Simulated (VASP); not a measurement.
**Sound and unsound inputs on SbAs**

Aim: change the input of a sound run on SbAs piece by piece and see what each change does. All runs use PBEsol. The start is a computed cell from the Materials Project.

Main program and level: VASP 6.6.1; PBEsol; plane waves and PAW (Sb, As).

This is a report of a sequence of runs, with most program output left out.

## 1. Set-up

It takes space group R3m (No. 160, trigonal). The conventional cell has a = 4.065 Å, b = 4.065 Å, c = 11.150 Å, α = 90.00°, β = 90.00°, γ = 120.00°. Sb has 6 As at 2.73 to 3.30 Å nearest. Nearest to As lie 6 Sb at 2.73 to 3.30 Å. Farther neighbours are not listed.

## 2. Reference run

A single point writes out density, ELF and potential. PBEsol restores the gradient expansion of exchange and is tuned for the cells of solids.

Input file INCAR:

```
SYSTEM = SbAs
PREC = Accurate
ENCUT = 400
EDIFF = 1E-06
NELM = 100
ISMEAR = -1
SIGMA = 0.05
LREAL = .FALSE.
ALGO = Normal
GGA = PS
NBANDS = 11
LORBIT = 11
LWAVE = .FALSE.
LCHARG = .TRUE.
ISIF = 2
LELF = .TRUE.
LVHAR = .TRUE.
```

Input file POSCAR:

```
SbAs
1.0
    2.0327141219      1.1735880455      3.7165943000
   -2.0327141219      1.1735880455      3.7165943000
    0.0000000000     -2.3471760909      3.7165943000
Sb As
1 1
Direct
    0.2290984100      0.2290984100      0.2290984100
    0.7708995900      0.7708995900      0.7708995900
```

Input file KPOINTS:

```
Automatic mesh
0
Gamma
8 8 8
0 0 0
```

The projector-augmented-wave data sets are Sb and As (PBE family, release 64).

Command:

```
> mpirun -np 2 vasp_std
```

Wall time 18 s (2 MPI ranks of AMD EPYC 7R43, shared host); peak memory 0.24 GiB; 35 s of CPU time.

The k-mesh is coarse for a metal. The PAW data sets were made with PBE, which is usual practice but a small mismatch for other functionals.

Numbers from this step:

* SCF cycles: 12
* electrons: 10
* bands: 12
* irreducible k-points: 65
* symmetry operations: 6
* free energy (TOTEN): -9.672 eV
* energy at zero smearing: -9.671 eV
* Fermi energy: 6.111 eV
* pressure: -1.525 GPa
* metallic: yes

Force by atom:

```
atom  x (eV/Å)  y (eV/Å)  z (eV/Å)   size
 Sb1     0.000     0.000     0.158  0.158
 As2     0.000     0.000    -0.158  0.158
```

ELF in the ac plane of the conventional cell at fractional y = 0.000, with atoms of Sb and As within 0.2 Å of it. It is the smooth field of the valence electrons, not physical close to the nuclei.

Values, 24 rows by 14 columns, each cell a mean:
```
0.04 0.05 0.07 0.12 0.20 0.29 0.37 0.39 0.34 0.26 0.16 0.09 0.06 0.04
0.18 0.18 0.19 0.25 0.36 0.47 0.55 0.57 0.52 0.43 0.31 0.22 0.18 0.18
0.47 0.46 0.45 0.45 0.50 0.56 0.60 0.61 0.59 0.54 0.47 0.45 0.45 0.47
0.70 0.69 0.68 0.64 0.58 0.54 0.53 0.52 0.53 0.56 0.61 0.66 0.69 0.69
0.69 0.73 0.76 0.74 0.63 0.47 0.36 0.33 0.39 0.53 0.69 0.76 0.75 0.71
0.69 0.76 0.81 0.79 0.64 0.39 0.20 0.16 0.26 0.49 0.72 0.81 0.80 0.73
0.85 0.87 0.87 0.80 0.57 0.28 0.12 0.09 0.17 0.39 0.69 0.84 0.88 0.86
0.89 0.87 0.79 0.60 0.34 0.19 0.15 0.15 0.16 0.23 0.45 0.69 0.83 0.88
0.60 0.52 0.38 0.25 0.22 0.30 0.40 0.43 0.36 0.26 0.22 0.30 0.44 0.57
0.15 0.13 0.12 0.18 0.33 0.51 0.63 0.65 0.59 0.44 0.25 0.14 0.12 0.14
0.04 0.05 0.10 0.23 0.44 0.61 0.72 0.74 0.69 0.55 0.34 0.16 0.07 0.04
0.03 0.05 0.12 0.27 0.47 0.64 0.74 0.76 0.71 0.58 0.38 0.20 0.09 0.04
0.04 0.06 0.12 0.27 0.48 0.63 0.72 0.74 0.69 0.58 0.39 0.20 0.09 0.04
0.05 0.06 0.11 0.25 0.45 0.61 0.69 0.71 0.67 0.55 0.36 0.18 0.09 0.06
0.21 0.18 0.16 0.20 0.35 0.51 0.62 0.65 0.59 0.45 0.28 0.17 0.16 0.20
0.67 0.60 0.46 0.29 0.23 0.29 0.38 0.41 0.35 0.26 0.24 0.36 0.52 0.63
0.89 0.87 0.81 0.62 0.35 0.18 0.13 0.12 0.14 0.23 0.46 0.71 0.84 0.89
0.78 0.82 0.84 0.78 0.55 0.28 0.12 0.09 0.17 0.38 0.67 0.82 0.84 0.80
0.57 0.70 0.80 0.79 0.63 0.40 0.24 0.20 0.29 0.49 0.72 0.81 0.77 0.64
0.68 0.74 0.78 0.74 0.62 0.50 0.42 0.40 0.45 0.54 0.68 0.77 0.77 0.71
0.64 0.63 0.62 0.58 0.56 0.57 0.58 0.59 0.58 0.56 0.57 0.60 0.63 0.64
0.33 0.33 0.34 0.38 0.48 0.59 0.66 0.67 0.63 0.55 0.44 0.36 0.33 0.33
0.10 0.11 0.14 0.22 0.36 0.50 0.58 0.61 0.56 0.45 0.30 0.18 0.12 0.10
0.03 0.04 0.06 0.11 0.20 0.30 0.36 0.38 0.34 0.26 0.16 0.08 0.05 0.03
```
Columns run along a (4.1 Å), rows up along c (11.1 Å), edges of the conventional cell, whose origin can differ from the input's. Atoms in or near the plane, at fractional coordinates: Sb at (0.00, 0.77), As at (0.00, 0.23).

Electrostatic potential energy in the ac plane of the conventional cell at fractional y = 0.000, with atoms of Sb and As within 0.2 Å of it. With pseudopotentials it is smooth inside the atoms' cores, unlike the true potential.

Ten even steps from '0' (-62 eV) to '9' (3 eV), each cell a mean:
```
99999999999999
99999999999999
89999999999999
35789999999864
00168999998400
00058999998300
01379999998620
67899999999987
99999999999999
99999999999999
99999999999999
99999998999999
99999988899999
99999988899999
99999999999999
99999999999999
66899999999976
43489999999633
73379999998525
33589999999743
78999988899988
99999988899999
99999999999999
99999999999999
```
Columns run along a (4.1 Å; values clipped at the 3rd and 97th percentile), rows up along c (11.1 Å), edges of the conventional cell, whose origin can differ from the input's. Atoms in or near the plane, at fractional coordinates: Sb at (0.00, 0.77), As at (0.00, 0.23).

Valence density in the ac plane of the conventional cell at fractional y = 0.000, with atoms of Sb and As within 0.2 Å of it. It is the smooth field of the valence electrons, not physical close to the nuclei.

Ten even steps from '0' (-0.25 e/Å³) to '9' (0.55 e/Å³), each cell a mean:
```
33334445444333
33444555554443
55555566555555
67766555556677
35776544556763
03676444456751
56765433445776
77654443444567
44444444444444
33344556554433
33345677654433
33345677764433
33345677654433
33345566654433
34444555544443
55444444444455
99754433445689
68975433446997
16986444457983
89986554557898
77665555555677
44445555555444
33344555544433
33334445444333
```
Columns run along a (4.1 Å), rows up along c (11.1 Å), edges of the conventional cell, whose origin can differ from the input's. Atoms in or near the plane, at fractional coordinates: Sb at (0.00, 0.77), As at (0.00, 0.23).

The pressure is -1.52 GPa and the largest force 0.158 eV/Å, so the cell is not at a minimum at these settings.

## 3. A single point (PBEsol), changed input

A single point gives energy, forces and stress at these settings. Some settings are moved from the usual, to see what they do.

Input file INCAR:

```
SYSTEM = SbAs
PREC = Accurate
ENCUT = 400
EDIFF = 1E-06
NELM = 100
ISMEAR = 1
SIGMA = 0.02
LREAL = .FALSE.
ALGO = Normal
GGA = PS
NBANDS = 7
LORBIT = 11
LWAVE = .FALSE.
LCHARG = .FALSE.
KPAR = 2
ISIF = 2
```

POSCAR is that of step 2.

KPOINTS is that of step 2.

Command:

```
> mpirun -np 2 vasp_std
```

The job ended after 12 s (2 MPI ranks; peak memory 0.27 GiB).

Numbers from this step:

```yaml
scf_cycles: 11
bands: 7
free_energy_toten: -9.671 eV
fermi_energy: 6.100 eV
pressure: -1.518 GPa
```

Force by atom:

```
atom  x (eV/Å)  y (eV/Å)  z (eV/Å)   size
 Sb1     0.000     0.000     0.159  0.159
 As2     0.000     0.000    -0.159  0.159
```

Against the reference run the energy at zero smearing moves by +0.09 meV an atom and the pressure by +0.01 GPa.

## 4. Self-consistent run (PBEsol), changed input

This run is made with a changed input; what comes of it follows.

Input file INCAR:

```
SYSTEM = SbAs
PREC = Accurate
ENCUT = 400
EDIFF = 1E-14
NELM = 72
ISMEAR = -1
SIGMA = 0.05
LREAL = .FALSE.
ALGO = Normal
GGA = PS
NBANDS = 11
LORBIT = 11
LWAVE = .FALSE.
LCHARG = .FALSE.
KPAR = 2
ISIF = 2
```

POSCAR is that of step 3.

KPOINTS is that of step 3.

Command:

```
> mpirun -np 2 vasp_std
```

The job ended after 65 s (2 MPI ranks; peak memory 0.3 GiB).

EDIFF was not reached within NELM cycles, so the run counts as unconverged.

At the end rms(c) stands at 1e-12, with no steady fall over the second half of the cycles shown.

The fault in the input: threshold below the noise (EDIFF = 1e-14). An EDIFF of 1E-06 to 1E-08 can be reached; this one can't.

## 5. A single point (PBEsol), changed input, try 2

Changes to INCAR since step 4:

```diff
@@ -2,5 +2,5 @@
 PREC = Accurate
-ENCUT = 400
-EDIFF = 1E-14
-NELM = 72
+ENCUT = 700
+EDIFF = 1E-06
+NELM = 100
 ISMEAR = -1
```

POSCAR is that of step 4.

Input file KPOINTS:

```
Automatic mesh
0
Monkhorst-Pack
5 5 5
0 0 0
```

Command:

```
> mpirun -np 2 vasp_std
```

It took 14 s on 2 MPI ranks; peak memory 0.41 GiB; 26 s of CPU time.

The run converged; its settings lie outside those of the reference runs, so its numbers are set aside.

Against the sound run on this cell (reference run) the energy at zero smearing moves by -20.8 meV an atom and the pressure by -0.31 GPa.

Settings moved from the usual: k-mesh = 5×5×5 and ENCUT = 700.

The mesh holds 19 irreducible points against 65.

## 6. Full relaxation (PBEsol), changed input

The start need not lie at this functional's minimum. ISIF = 3 frees volume, shape and positions, and EDIFFG sets the threshold on forces and stress at which the search stops. Some settings are moved from the usual, to see what they do.

Changes to INCAR since step 5:

```diff
@@ -2,3 +2,3 @@
 PREC = Accurate
-ENCUT = 700
+ENCUT = 400
 EDIFF = 1E-06
@@ -15,2 +15,6 @@
 KPAR = 2
-ISIF = 2
+IBRION = 2
+NSW = 60
+ISIF = 3
+EDIFFG = -0.02
+PSTRESS = 100
```

POSCAR is that of step 5.

Input file KPOINTS:

```
Automatic mesh
0
Gamma
8 8 8
0 0 0
```

Command:

```
> mpirun -np 2 vasp_std
```

The job ended after 95 s (2 MPI ranks; peak memory 0.34 GiB).

PSTRESS = 100 sets a target pressure of 10 GPa, a physical condition rather than a numerical setting. Under PSTRESS the energies of the steps are enthalpies, with the pressure-volume term. After so large a change of volume the plane waves of the start cell no longer fit, so the final stress carries a basis-set error. The run keeps the 6 symmetry operations of its start, so it cannot find a distortion of lower symmetry.

The steps of the relaxation:

```
step  energy less that of the first step (eV)  largest force (eV/Å)  pressure (GPa)  volume (Å³)
   1                                   0.0000                0.1579           -1.52        53.20
   2                                   0.0569                2.6217           31.20        39.78
   3                                  -0.2923                1.1956            9.84        46.16
   4                                  -0.2926                1.2263           10.21        46.00
   5                                  -0.4018                0.6464           10.80        44.50
   6                                  -0.4375                0.1220           13.09        42.71
   7                                  -0.4260                0.2097            5.76        45.31
   8                                  -0.4489                0.0403            9.85        43.76
   9                                  -0.4508                0.0318            9.88        43.76
  10                                  -0.4520                0.0175            9.90        43.76
  11                                  -0.4521                0.0119            9.91        43.76
```

```
conventional cell, symmetrised  before  after   change
                         a (Å)   4.065  3.924   -3.5 %
                         b (Å)   4.065  3.924   -3.5 %
                         c (Å)  11.150  9.845  -11.7 %
              volume (Å³/atom)   26.60  21.88  -17.7 %
```

The atoms that moved most (Å, as changes of fractional coordinates times the final cell):

```
atom     dx     dy      dz  length
 Sb1  0.000  0.000   0.121   0.121
 As2  0.000  0.000  -0.121   0.121
```

Final coordinates:

```xyz
2
Lattice="1.9620 1.1328 3.2817 -1.9620 1.1328 3.2817 0.0000 -2.2655 3.2817" Properties=species:S:1:pos:R:3 pbc="T T T"
Sb    0.0000    0.0000    2.3769
As    0.0000    0.0000    7.4682
```

This step gave:

```yaml
bands: 11
free_energy_toten: -9.535 eV
energy_at_zero_smearing: -9.533 eV
enthalpy: -6.803 eV
fermi_energy: 8.362 eV
pressure: 9.911 GPa
scf_cycles_over_all_ionic_steps: 74
```

It ends with a largest force of 0.012 eV/Å and a pressure of 9.91 GPa.

## 7. Full relaxation (PBEsol), changed input, try 2

Input file INCAR:

```
SYSTEM = SbAs
PREC = Normal
ENCUT = 180
EDIFF = 1E-06
NELM = 57
ISMEAR = -1
SIGMA = 0.05
LREAL = .FALSE.
ALGO = Normal
GGA = PS
NBANDS = 11
LORBIT = 11
LWAVE = .FALSE.
LCHARG = .FALSE.
KPAR = 2
IBRION = 2
NSW = 30
ISIF = 3
EDIFFG = -0.01
```

POSCAR is that of step 6.

KPOINTS is that of step 6.

Command:

```
> mpirun -np 2 vasp_std
```

The job ended after 14 s (2 MPI ranks; peak memory 0.17 GiB; 26 s of CPU time).

Convergence was reached, but on settings outside the sound range, so the numbers are no properties of the crystal.

The fault in the input: cell relaxed at a low cutoff (ENCUT = 180 and PREC = "Normal"). Relax cells at about 1.3 times the default cutoff with PREC = Accurate.

## 8. Total energy, forces and stress (PBEsol), changed input

Input file INCAR:

```
SYSTEM = SbAs
PREC = Accurate
ENCUT = 400
EDIFF = 1E-06
NELM = 100
ISMEAR = -1
SIGMA = 0.05
LREAL = .FALSE.
ALGO = Fast
GGA = PS
NBANDS = 11
LORBIT = 11
LWAVE = .FALSE.
LCHARG = .FALSE.
KPAR = 2
ISIF = 2
ISYM = 3
```

POSCAR is that of step 7.

KPOINTS is that of step 7.

Command:

```
> mpirun -np 2 vasp_std
```

The job ended after 9 s (2 MPI ranks).

The run ended with an error.

VASP's message: “internal error in CHECK_FULL_KPOINTS: KPOINTS_FULL not properly initialised”. No number of this run is used.

ISYM = 3 is meant for hybrids and fails here together with this job; the default ISYM avoids it.

## 9. Full relaxation (PBEsol)

Properties are meant for the cell that this level of theory prefers, so cell and atoms are relaxed first (ISIF = 3) until forces and stress are small; EDIFFG sets the threshold.

Changes to INCAR since step 8:

```diff
@@ -8,3 +8,3 @@
 LREAL = .FALSE.
-ALGO = Fast
+ALGO = Normal
 GGA = PS
@@ -15,3 +15,5 @@
 KPAR = 2
-ISIF = 2
-ISYM = 3
+IBRION = 2
+NSW = 60
+ISIF = 3
+EDIFFG = -0.01
```

POSCAR is that of step 8.

KPOINTS is that of step 8.

Command:

```
> mpirun -np 2 vasp_std
```

Elapsed: 88 s, on 2 MPI ranks; peak memory 0.32 GiB.

The steps of the relaxation:

```
step  energy less that of the first step (eV)  largest force (eV/Å)  pressure (GPa)  volume (Å³)
   1                                   0.0000                0.1579           -1.52        53.20
   2                                  -0.0119                0.3074            0.48        51.27
   3                                  -0.0120                0.3152            0.59        51.18
   4                                  -0.0227                0.1752            0.46        50.66
   5                                  -0.0288                0.0850            0.49        49.45
   6                                  -0.0297                0.0249            0.44        49.76
   7                                  -0.0307                0.0582           -0.37        50.35
   8                                  -0.0308                0.0525           -0.22        50.24
   9                                  -0.0314                0.0001           -0.06        50.18
  10                                  -0.0314                0.0083           -0.04        50.17
  11                                  -0.0314                0.0078            0.01        50.12
```

```
conventional cell, symmetrised  before   after  change
                         a (Å)   4.065   4.062  -0.1 %
                         b (Å)   4.065   4.062  -0.1 %
                         c (Å)  11.150  10.523  -5.6 %
              volume (Å³/atom)   26.60   25.06  -5.8 %
```

The atoms that moved most (Å, as changes of fractional coordinates times the final cell):

```
atom     dx     dy      dz  length
 Sb1  0.000  0.000   0.048   0.048
 As2  0.000  0.000  -0.048   0.048
```

The relaxed structure:

```xyz
2
Lattice="2.0310 1.1726 3.5076 -2.0310 1.1726 3.5076 0.0000 -2.3452 3.5076" Properties=species:S:1:pos:R:3 pbc="T T T"
Sb    0.0000    0.0000    2.4591
As    0.0000    0.0000    8.0636
```

Numbers from this step:

```yaml
free_energy_toten: -9.703 eV
energy_at_zero_smearing: -9.702 eV
fermi_energy: 6.759 eV
pressure: 0.01023 GPa
scf_cycles_over_all_ionic_steps: 63
```

It ends with a largest force of 0.008 eV/Å and a pressure of 0.01 GPa.

## 10. The runs together

```
                             changed           job          ended  energy (meV/atom)  pressure (GPa)  volume (%)
ISMEAR = 1, SIGMA = 0.02, NBANDS = 7  single point      converged              +0.09           +0.01           -
                       EDIFF = 1e-14  single point  not converged                  -               -           -
              k = 5×5×5, ENCUT = 700  single point      converged             -20.82           -0.31           -
       EDIFFG = -0.02, PSTRESS = 100    relaxation      converged                  -               -       -12.7
          ENCUT = 180, PREC = Normal    relaxation      converged                  -               -        -0.6
               ALGO = Fast, ISYM = 3  single point        crashed                  -               -           -
```

## 11. What came out

- ISMEAR = 1, SIGMA = 0.02, NBANDS = 7 (single point): converged, +0.09 meV/atom
- EDIFF = 1e-14 (single point): not converged
- k = 5×5×5, ENCUT = 700 (single point): converged, -20.82 meV/atom
- EDIFFG = -0.02, PSTRESS = 100 (relaxation): converged, volume -12.7 %
- ENCUT = 180, PREC = Normal (relaxation): converged, volume -0.6 %
- ALGO = Fast, ISYM = 3 (single point): crashed

What this shows: Changes that show themselves, by a stop, a warning or no convergence: EDIFF = 1e-14; ALGO = Fast, ISYM = 3 (where several settings stand together, the step names the one at fault, if it is known). Changes that converge quietly and move the result by over 10 meV an atom or 1 % in volume: k = 5×5×5, ENCUT = 700. Changes that hold a target pressure, which moves the volume as a physical condition: EDIFFG = -0.02, PSTRESS = 100. Changes with no effect beyond 1 meV an atom and 0.1 GPa here: ISMEAR = 1, SIGMA = 0.02, NBANDS = 7. Differences of single points are from the reference run, and of volumes from the sound relaxation. The k-sampling is coarse for a metal, so the Fermi level, pressures and the shape of the cell carry errors.

[Lines on the potential files, build, host, timing and source positions are cut from VASP's logs without a mark.]

[Logs are printed without paths, hosts, clocks, repeated set-up lines and the standing remarks that a program may print on its own settings, such as how far it seeks lower states.]

[Hosts, paths, dates, database ids (printed as entryN), source tags and the programs' standing remarks are cut or masked in the printed files.]

[A measured line is paired with the nearest computed mode of its activity, which favours agreement.]

[In band tables of VASP the shares of atoms and orbitals are scaled to a sum of 1 inside the atoms' spheres.]
